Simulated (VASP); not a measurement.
# YIn in VASP: further runs, part 3 of 3

VASP 6.6.1.

## 4. Single point, PBEsol+D4

INCAR

```
ALGO = Normal
EDIFF = 1E-7
ENCUT = 520
GGA = PS
ISIF = 2
ISMEAR = -1
IVDW = 13
LASPH = True
LCHARG = False
LREAL = False
LWAVE = False
NBANDS = 19
NELM = 100
PREC = Accurate
SIGMA = 0.15
```

KPOINTS

```
k-points
0
Gamma
  6 6 6
```

POSCAR

```
YIn
1.0
    3.8100000000      0.0000000000      0.0000000000
    0.0000000000      3.8100000000      0.0000000000
    0.0000000000      0.0000000000      3.8100000000
Y In
1 1
Direct
    0.5000000000      0.5000000000      0.4973753281
    0.0000000000      0.0000000000      0.0000000000
```

Potentials or basis: VASP PAW PBE potentials, release 64 (Y_sv, In_d).

Started as:

```bash
cat potpaw_PBE.64/Y_sv/POTCAR potpaw_PBE.64/In_d/POTCAR > POTCAR
mpirun -np 1 vasp_std > vasp.out
```

OUTCAR:

```text
EDIFF = 1E-7
   ENCUT = 520
   GGA = PS
   ISIF = 2
   ISMEAR = -1
   IVDW = 13
   LASPH = True
   LREAL = False
   NELM = 100
   PREC = Accurate

 ion  position               nearest neighbor table
   1  0.500  0.500  0.497-   2 3.29   2 3.29   2 3.29   2 3.29   2 3.31   2 3.31   2 3.31   2 3.31

   2  0.000  0.000  0.000-   1 3.29   1 3.29   1 3.29   1 3.29   1 3.31   1 3.31   1 3.31   1 3.31

  LATTYP: Found a simple cubic cell.
 ALAT       =     3.8100000000

  Lattice vectors:

 A1 = (   3.8100000000,   0.0000000000,   0.0000000000)
 A2 = (   0.0000000000,   3.8100000000,   0.0000000000)
 A3 = (   0.0000000000,   0.0000000000,   3.8100000000)

Analysis of symmetry for initial positions (statically):
=====================================================================
 Subroutine PRICEL returns:
 Original cell was already a primitive cell.

 Routine SETGRP: Setting up the symmetry group for a
 simple cubic supercell.

 Subroutine GETGRP returns: Found  8 space group operations
 (whereof  8 operations were pure point group operations)
 out of a pool of 48 trial point group operations.

The static configuration has the point symmetry C_4v.

Analysis of symmetry for dynamics (positions and initial velocities):
=====================================================================
 Subroutine PRICEL returns:
 Original cell was already a primitive cell.

 Routine SETGRP: Setting up the symmetry group for a
 simple cubic supercell.

 Subroutine GETGRP returns: Found  8 space group operations
 (whereof  8 operations were pure point group operations)
 out of a pool of 48 trial point group operations.

The dynamic configuration has the point symmetry C_4v.

 Subroutine INISYM returns: Found  8 space group operations
 (whereof  8 operations are pure point group operations),
 and found     1 'primitive' translations

[... 108 lines left out ...]
   EFERMI =   0.00;   METHOD = LEGACY
   ISMEAR =    -1;   SIGMA  =   0.15  broadening in eV -4-tet -1-fermi 0-gaus
   EFERMI_NEDOS =   21; number of points for ismear=-14 and -15
   IALGO  =     38    algorithm
   IMIX   =      4    mixing-type and parameters
     AMIX     =   0.40;   BMIX     =  1.00
     AMIX_MAG =   1.60;   BMIX_MAG =  1.00
  volume/ion in A,a.u.               =      27.65       186.61
  Fermi-wavevector in a.u.,A,eV,Ry     =   1.239425  2.342174 20.900922  1.536174
  Thomas-Fermi vector in A             =   2.373909
   LORBIT       =      0    0 simple, 1 ext, 2 COOP (PROOUT), +10 PAW based schemes
   GGA     = PS    functional components
   LHFCALC =     F    Hartree Fock is set to
   AEXX    =    0.0000 exact exchange contribution
   IVDW    =    13    specifies the selected vdW correction
   LEPSILON=     F    determine dielectric tensor
   LRPA    =     F    only Hartree local field effects (RPA)
 non-spin polarized calculation
  energy-cutoff  :      520.00
  volume of cell :       55.31
 maximum number of plane-waves:      1503
   NGX = 15   NGY = 15   NGZ = 15

 number of electron      23.9999988 magnetization

 Free energy of the ion-electron system (eV)
  ---------------------------------------------------
  ext. energy  EPLUGINS =         0.00000000
  ---------------------------------------------------
  free energy    TOTEN  =       -10.88161567 eV

  energy without entropy =      -10.77679429  energy(sigma->0) =      -10.82920498

 E-fermi :   5.5052     XC(G=0): -10.2055

 val. band max:        5.3320104805   @ k =   0.0000   0.0000   0.1667
 cond. band min:       5.5473159860   @ k =   0.3333   0.0000   0.0000
 fundamental gap:      0.2153055055
 Fermi energy:         5.5051675733

 k-point     1 :       0.0000    0.0000    0.0000
  band No.  band energies     occupation
      1     -37.4870      2.00000
      2     -17.4201      2.00000
      3     -17.4201      2.00000
      4     -17.4201      2.00000
      5      -8.7857      2.00000
      6      -8.7857      2.00000
[... 505 lines left out ...]
      6      -8.7350      2.00000
[... 11 lines left out ...]
     18      11.7179      0.00000
     19      13.0621      0.00000

 [... further k-points ...]

------------------------ aborting loop because EDIFF is reached ----------------------------------------

  DFT-D4 for vdW energy calculation

  Edisp (eV):   -0.36264

  FORCE on cell =-STRESS in cart. coord.  units (eV):
  Direction    XX          YY          ZZ          XY          YZ          ZX
  --------------------------------------------------------------------------------------
  -------------------------------------------------------------------------------------
  Total      -1.81602    -1.81602    -1.81638     0.00000     0.00000    -0.00000
  in kB     -52.60849   -52.60849   -52.61895     0.00000     0.00000    -0.00000
  external pressure =      -52.61 kB  Pullay stress =        0.00 kB

 VOLUME and BASIS-vectors are now :
 -----------------------------------------------------------------------------
  energy-cutoff  :      520.00
  volume of cell :       55.31
      direct lattice vectors                 reciprocal lattice vectors
     3.810000000  0.000000000  0.000000000     0.262467192  0.000000000  0.000000000
     0.000000000  3.810000000  0.000000000     0.000000000  0.262467192  0.000000000
     0.000000000  0.000000000  3.810000000     0.000000000  0.000000000  0.262467192

 POSITION                                       TOTAL-FORCE (eV/Angst)
 -----------------------------------------------------------------------------------
      1.90500      1.90500      1.89500         0.000000     -0.000000      0.023590
      0.00000      0.00000      0.00000         0.000000      0.000000     -0.023590
 -----------------------------------------------------------------------------------
    total drift:                                0.000000      0.000000     -0.000050

  FREE ENERGIE OF THE ION-ELECTRON SYSTEM (eV)
  ---------------------------------------------------
  free  energy   TOTEN  =       -11.2442575864 eV

  energy  without entropy=      -11.1394362002  energy(sigma->0) =      -11.19184689
```

OSZICAR:

```text
N       E                     dE             d eps       ncg     rms          rms(c)
DAV:   1     0.170049863820E+03    0.17005E+03   -0.11771E+04  1520   0.146E+03
DAV:   2     0.173061561606E+01   -0.16832E+03   -0.16392E+03  1544   0.358E+02
DAV:   3    -0.108922409108E+02   -0.12623E+02   -0.12492E+02  2506   0.898E+01
DAV:   4    -0.114295121788E+02   -0.53727E+00   -0.53143E+00  2175   0.128E+01
DAV:   5    -0.114502347744E+02   -0.20723E-01   -0.20684E-01  2131   0.223E+00    0.235E+01
DAV:   6    -0.109618963638E+02    0.48834E+00   -0.61164E-01  1710   0.566E+00    0.154E+01
DAV:   7    -0.109022977501E+02    0.59599E-01   -0.67989E-01  1998   0.637E+00    0.297E+00
DAV:   8    -0.108834786382E+02    0.18819E-01   -0.16343E-01  1690   0.266E+00    0.505E-01
DAV:   9    -0.108816101811E+02    0.18685E-02   -0.12046E-02  1885   0.670E-01    0.205E-01
DAV:  10    -0.108816126124E+02   -0.24313E-05   -0.43259E-04  1823   0.180E-01    0.171E-01
DAV:  11    -0.108816211827E+02   -0.85703E-05   -0.10558E-04  2056   0.827E-02    0.523E-02
DAV:  12    -0.108816152307E+02    0.59520E-05   -0.16455E-05  1673   0.301E-02    0.116E-02
DAV:  13    -0.108816156092E+02   -0.37853E-06   -0.13903E-06  2015   0.725E-03    0.624E-03
DAV:  14    -0.108816156733E+02   -0.64052E-07   -0.48492E-08  1078   0.208E-03
   1 F= -.11244258E+02 E0= -.11191847E+02  d E =-.104821E+00
```

It took 26 s on 1 thread of AMD EPYC 7R13 (Zen 3), shared host; peak memory 0.17 GiB.

What came out:

| Property | Result |
| --- | --- |
| Free energy | -11.2443 eV |
| Pressure | -5.3 GPa |
| Largest force | 0.024 eV/Å |
| Band gap on the k mesh | zero (bands 12 and 13 overlap by 2.52 eV) |
| Dispersion energy per atom | -0.181 eV |

Forces in eV/Å, atoms in the order of the input:
```
Y    0.000  0.000  0.024
In   0.000  0.000 -0.024
```

Caveat: the cell stands under tension; the PAW data sets were made with another functional, which shifts forces and pressure a little; spin-orbit coupling is left out, which moves the levels of the heavy elements.
